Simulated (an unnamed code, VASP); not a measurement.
# Cross-check of SnSb (Stistaite) between VASP and the unnamed code, part 2 of 2

One calculation is typed for both programs; each brings its own data sets. How far apart do they land? The cell is taken from a series of runs on this material, whose earlier steps may have relaxed, scaled, displaced or heated it; both programs get it as it stands.

VASP 6.6.1 and the unnamed code.

So far: The starting structure; VASP: zone-centre phonons, PBEsol.

## (3) the unnamed code: zone-centre phonons, PBEsol

Level of this step: the unnamed code beside VASP: Kohn-Sham DFT, plane waves, PBEsol (unnamed code).

The unnamed code runs on its default PAW (the set named soft_2) files.

The same cell, functional, mesh and smearing now go to the unnamed code, which takes its cutoff from its data sets.

File input.yaml:

```yaml
crystal:
  lattice:
    - [2.1517597731, 1.2423190842, 3.5143517145]
    - [-2.1517597731, 1.2423190842, 3.5143517145]
    - [0.0, -2.4846381684, 3.5143517145]
  atoms:
    - { symbol: Sn, position: [0.0, 0.0, 0.0] }
    - { symbol: Sb, position: [0.5, 0.5, 0.5] }
kpoints:
  mp_grid: { grid: [4, 4, 4] }
hamiltonian:
  xc: pbesol
scf:
  occupations: { method: methfessel_paxton, width: 0.2 }
output:
  eigenvalues: true
phonons:
  method: dfpt
  qmesh: [2, 2, 2]
  temperatures: { t_max: 1000, t_step: 50 }
  qpath:
    path:
      - [[0.0, 0.0, 0.0], [0.5, 0.50005148, 5.148e-05], [0.62501287, 0.62507722, 0.25006435]]
      - [[0.75003861, 0.37511583, 0.37507722], [0.0, 0.0, 0.0], [0.50002574, 0.50007722, 0.50005148], [0.75002574, 0.50010296, 0.25007722], [0.5, 0.50005148, 5.148e-05]]
    npoints: 10
```

Run with:

```
$ dft run input.yaml --threads 4 --pin off --max-ram 10240MiB --backend cpu --events-out ev --progress --plain --runs-dir out
```

Numbers of over 12 decimals in the logs are rounded to 6 here.

The log of the run:

```text
Engine: dft, aarch64-unknown-linux-gnu
Pseudopotentials: kind: paw
Pseudopotential: Sn, paw, valence charge 14, recommended cutoff 420 eV (normal), Sn.paw
Pseudopotential: Sb, paw, valence charge 15, recommended cutoff 420 eV (normal), Sb.paw
Functional definition: PBEsol
  exchange = pbesol_x
  correlation = pbesol_c
Crystal: 2 atoms, lattice volume = 56.367 Å³
Basis set: ecut = 420 eV, 1067 PW (Γ), exchange–correlation on 60×60×60 points (8 copies of the dense FFT grid, shifted against one another)
Bands: 19, of which v1, the nominal top of the filled ones, is band 15 counted from 1 (14 counted from 0)
Symmetry: 12 space group operations
k-points: 13 of 64
Non-local potential: Sn, projectors of the file, l = 0: 2, l = 1: 2, l = 2: 2, l = 3: 2
Non-local potential: Sb, projectors of the file, l = 0: 2, l = 1: 2, l = 2: 2, l = 3: 2
PAW form: soft (Blöchl's): semilocal exchange-correlation on the pseudo side does not see the compensation charge
PAW frozen core: Sn, regenerated for the run's functional, and the local potential with it (the file was generated under x = pbe(κ = 0.804, μ = 0.219515), c = pbe(β = 0.066725))
PAW frozen core: Sb, regenerated for the run's functional, and the local potential with it (the file was generated under x = pbe(κ = 0.804, μ = 0.219515), c = pbe(β = 0.066725))
PAW one-centre angular grid: Sn, 590 points (default); XC on 64 Gauss nodes
PAW one-centre angular grid: Sb, 590 points (default); XC on 64 Gauss nodes
Initial density: superposition of atomic densities (neutral atoms: chi_scale 0, normalization atom), corrected by the library's trained network
Initial wavefunctions: pseudopotential atomic-orbital guess
Functional: x = pbesol(κ = 0.804, μ = 0.123457), c = pbesol(β = 0.046)
SCF iter   1: F=—  HF=-12357.910577 eV  |F-HF|=—  |Δ(HF+E_count)|=         —  Δρ=2.40e-3  dr2=5.72e-3  ethr=1.77e-3  ⟨swp⟩=5.6  Hψ=1184  notcnv=0
preconditioner: auto → none  [insulator: Δε(μ)=0.287 eV  Ē_g=17.624 eV  σ=0.200 eV  W_gap=0.82  n_scr=14 (ndim 8)  ℏωp=21.6 eV  f_vac=0.000  D(μ)=0.95/eV (n_scr^D=0)  ε∞_Penn≈2.5]
SCF iter   2: F=—  HF=-12357.905731 eV  |F-HF|=—  |Δ(HF+E_count)|=   4.85e-3  S|Δr|=    0.00e0  Δρ=9.34e-4  dr2=5.52e-4  ethr=1.97e-5  ⟨swp⟩=2.3  Hψ=467  notcnv=0
SCF iter   3: F=—  HF=-12357.905443 eV  |F-HF|=—  |Δ(HF+E_count)|=   2.88e-4  S|Δr|=    0.00e0  Δρ=2.21e-4  dr2=3.08e-5  ethr=1.90e-6  ⟨swp⟩=2.0  Hψ=434  notcnv=0
SCF iter   4: F=—  HF=-12357.905440 eV  |F-HF|=—  |Δ(HF+E_count)|=   3.61e-6  S|Δr|=    0.00e0  Δρ=1.00e-4  dr2=5.46e-6  ethr=1.06e-7  ⟨swp⟩=1.8  Hψ=321  notcnv=0
SCF iter   5: F=—  HF=-12357.905436 eV  |F-HF|=—  |Δ(HF+E_count)|=   3.50e-6  S|Δr|=    0.00e0  Δρ=2.27e-5  dr2=2.35e-7  ethr=1.88e-8  ⟨swp⟩=2.2  Hψ=308  notcnv=0
SCF iter   6: F=—  HF=-12357.905439 eV  |F-HF|=—  |Δ(HF+E_count)|=   2.44e-6  S|Δr|=    0.00e0  Δρ=2.45e-6  dr2=2.21e-9  ethr=8.11e-10  ⟨swp⟩=2.7  Hψ=414  notcnv=0
SCF iter   7: F=—  HF=-12357.905439 eV  |F-HF|=—  |Δ(HF+E_count)|=  1.16e-10  S|Δr|=    0.00e0  Δρ=2.91e-7  dr2=2.83e-11  ethr=7.63e-12  ⟨swp⟩=2.0  Hψ=416  notcnv=0
SCF iter   8: F=-12357.905439 eV  HF=-12357.905439 eV  |F-HF|=0.00e0  |Δ(HF+E_count)|=  7.28e-12  S|Δr|=    0.00e0  Δρ=1.51e-8  dr2=1.77e-13  ethr=1.00e-12  ⟨swp⟩=5.8  Hψ=1065  notcnv=0
SCF 1 converged in 8 iterations: F = -12357.905439 eV  dr2 = 1.77e-13
  greatest PAW one-centre occupation: 0.996 electrons in one spin orbital (limit 2), on the Sb atom at site 1 (counted from 0), in its partial waves of l = 2
phonons: the bands overlap, so this run is a metal and interpolates without the dipole-dipole term. If the crystal is really an insulator or semiconductor, its LO-TO splitting is missing
NSCF: frozen V_eff on 13 k-points
WARN: eigensolver did not converge in 2 slots of this pass, the one above among them; of largest residual over every band (k=2): 1 band(s) unlocked (lowest unlocked band 18, counted from 0; max residual 5.99e-5 eV among the unlocked bands, 5.99e-5 eV over every band); of lowest unlocked band (k=2): band 18
NSCF: frozen V_eff on 24 k-points
DFPT response loops at q = (0, 0, 0) (fractional): preconditioner auto → Kerker (q_TF=auto, 2.442 Å⁻¹) (partly filled bands, converged f_vac=0.000); β = 1.00, the filter's whole step (`scf.mixing.beta` (0.50) is not read by the response loops under this deck's `scf.mixing.preconditioner`; to damp them name `kerker` or `kerker_dos`, under which they read `scf.mixing.beta`, and type it under 1.00, their step now; both keys bind the ground state too); Broyden in place of MSR1
NSCF: frozen V_eff on 48 k-points
DFPT response loops at q = (0, 0, -0.5) (fractional): mixed as the last ones told, above
NSCF: frozen V_eff on 72 k-points
DFPT response loops at q = (0, -0.5, -0.5) (fractional): mixed as the last ones told, above
NSCF: frozen V_eff on 48 k-points
DFPT response loops at q = (-0.5, -0.5, -0.5) (fractional): mixed as the last ones told, above
SCF converged after 8 iterations
Stability not checked: this state was not tested for a lower state beside it, because cold or Methfessel-Paxton smearing, or corrected tetrahedra, fill the levels in a way that the test cannot read (fill_not_monotonic; see scf.lower_state_search)
Free energy (F): -12357.905439 eV
Harris-Foulkes:  -12357.905439 eV  (|F-HF|=0.00e0)
Internal energy: -12357.904450 eV  (E = F + TS)
E sigma→0 (E₀):  -12357.905191 eV
Entropy (-TS):   -0.000989 eV (-0.494 meV/atom)
Fermi energy:    10.166355 eV
Step filling:    the computed levels leave a gap of 0.0006 eV = 0.0 smearing widths at the electron count; against every level under it full and every level over it empty, smearing changes F+E_penalty+E_count by -3.070 meV and its σ→0 estimate by -2.823 meV
--- Per-component energies (eV) ---
  E_band       = -247.610395
  E_kinetic    = 395.022835
  E_local      = -2428.218857  (includes V_loc(G=0)·N_el)
  E_nonlocal   = 334.230064
  E_hartree    = 1247.806191
  E_xc         = -516.887942
  E_vxc        = -193.813546  (∫ρ·V_xc dr)
  E_paw        = -8565.726886  (= ΣΔE_a)
  E_vpaw       = -850.443266  (= ΣTr[D̂ρ^β])
  E_aug_tail   = -0.000002  (compensation charges beyond the density's cutoff)
  E_ewald      = -2824.746550
  E_core_change = 0.616697  (= ΣΔE_core)
  E_smearing   = -0.000989  (= −TS)
  E_closure    = -0.000000  (closes the sum)
  Σ components = -12357.905439   (vs F -12357.905439, Δ=0.00e0)
--- Band table (eV; the first three rows and the last of 13) ---
  k-point 0: bands = [... 11 lower, 7.9553, 9.4556, 9.4575, 9.4575, 14.8638, 14.8638, 14.8644, 15.6584]
  k-point 1: bands = [... 11 lower, 4.8171, 9.5936, 9.5949, 11.0088, 12.7457, 12.7458, 13.2044, 16.1276]
  k-point 2: bands = [... 11 lower, 2.0458, 10.0948, 10.0954, 11.1194, 11.1202, 11.4946, 11.8928, 19.7115]
  k-point 12: bands = [... 11 lower, 2.0451, 10.0960, 10.0960, 11.1209, 11.1209, 11.4961, 11.8944, 19.7105]
--- Phonons (Γ-DFPT): 4 representative perturbations + reference (Σ response iterations 12) ---
  ASR residual: 9.160e-6 → 0.000e0 eV/Å²; symmetrization residual: 4.835e-5 eV/Å²
  ASR residual per site (eV/Å²): 9.16e-6 5.49e-6
  Γ frequencies (cm⁻¹): 0.00 0.00 0.00 53.63 53.71 53.71
--- Phonons (arbitrary-q DFPT): 4 irreducible q on the 2×2×2 mesh ---
  q = [0.0000, 0.0000, 0.0000] (star 1, of the zone-centre solve; hermiticity 1.52e-4, symmetrization 5.28e-11): -0.00 0.00 0.00 53.63 53.71 53.71
  q = [0.0000, 0.0000, -0.5000] (star 3, 6 solved perturbations on 24 of 64 k-point pairs; hermiticity 2.95e-6, symmetrization 3.28e-13): 104.92 104.92 109.96 109.97 128.42 137.53
  q = [0.0000, -0.5000, -0.5000] (star 3, 4 solved perturbations in 120 linear systems a pass and spin channel, the states on 36 of 64 k-point pairs; hermiticity 4.23e-5, symmetrization 1.62e-11): 10.08 10.08 45.09 82.46 82.55 124.53
  q = [-0.5000, -0.5000, -0.5000] (star 1, 4 solved perturbations in 74 linear systems a pass and spin channel, the states on 24 of 64 k-point pairs; hermiticity 1.46e-11, symmetrization 7.32e-12): 104.88 104.88 109.96 109.96 128.43 137.48
  sum rule: each row above includes the acoustic sum rule's correction from the zone centre's row sums; it moved no ω² by more than (0.14 cm⁻¹)²
  mesh force constants: q→R imaginary residual 2.16e-17; ASR residual 9.160e-6 → 0.000e0 eV/Å²; symmetrization residual 3.553e-15 eV/Å²
  interpolated dispersion: 62 rows × 6 modes
  density of states and harmonic sums: on the 18×18×18 q-mesh, interpolated from the force constants of a 2×2×2 supercell (no non-analytic term)
  largest difference from the sums on the solved wave vectors: F 3.86e-2 eV, S 9.78e-5 and C_V 3.23e-5 eV/K
  zero-point energy: 0.034176 eV/cell   skipped modes (ω ≤ 0): 3   left out of the sums: 8.57e-5 of the cell's modes: C_V's classical limit lies that fraction below 3 k_B per atom; for a crystal, a wire or a layer, F and S can be off by more, and a phonons.interpolated_qmesh denser along its periods is the remedy for the sampling
```

Wall time 13 s (4 threads of Arm Neoverse V2, shared host); peak memory 0.52 GiB.

Reading the cycles: dr2 is the Hartree energy of the density residual (eV), the measure of convergence; HF is the Harris–Foulkes estimate of the energy, which meets the free energy F at convergence.

## (4) Comparison

Known differences besides the potentials themselves: VASP's run holds the zone centre alone; the data sets hold 29 valence electrons in the unnamed code (on its default PAW (the set named soft_2) files) and 19 in VASP; the cutoff is 420 eV in the unnamed code and 500 eV in VASP; the unnamed code makes its cores anew for this functional, VASP keeps those of its PBE data sets. Total energies have different zeros and are not compared.

Compared:

```csv
quantity,unnamed code,VASP,difference
optical mode 1 (cm⁻¹),53.6,53.7,-0.06 %
optical mode 2 to 3 (cm⁻¹),53.7,53.8,-0.25 %
```

Modes are paired by rising frequency, not by their patterns, so a pair may set unlike modes beside each other; they are those without the splitting of longitudinal modes.

## (5) What came out

```json
{"r.m.s. difference of the optical zone-centre modes, each program's sorted by frequency (zone-centre phonons, PBEsol)": "0.11 cm⁻¹"}
```

What this shows: The r.m.s. difference of the optical zone-centre modes, each program's sorted by frequency is 0.11 cm⁻¹ (zone-centre phonons, PBEsol). The data sets hold unlike numbers of valence electrons (29 in the unnamed code and 19 in VASP), so part of the differences may come from the potentials. How closely two codes agree says nothing of how well the functional describes the real material.

[Lines on the potential files, build, host, timing and source positions are cut from VASP's logs without a mark.]

[Logs are printed without paths, hosts, clocks, repeated set-up lines and the standing remarks that a program may print on its own settings, such as how far it seeks lower states.]

[Hosts, paths, dates, database ids (printed as entryN), source tags and the programs' standing remarks are cut or masked in the printed files.]

[VASP runs that did not converge can be left out without a line of their own.]
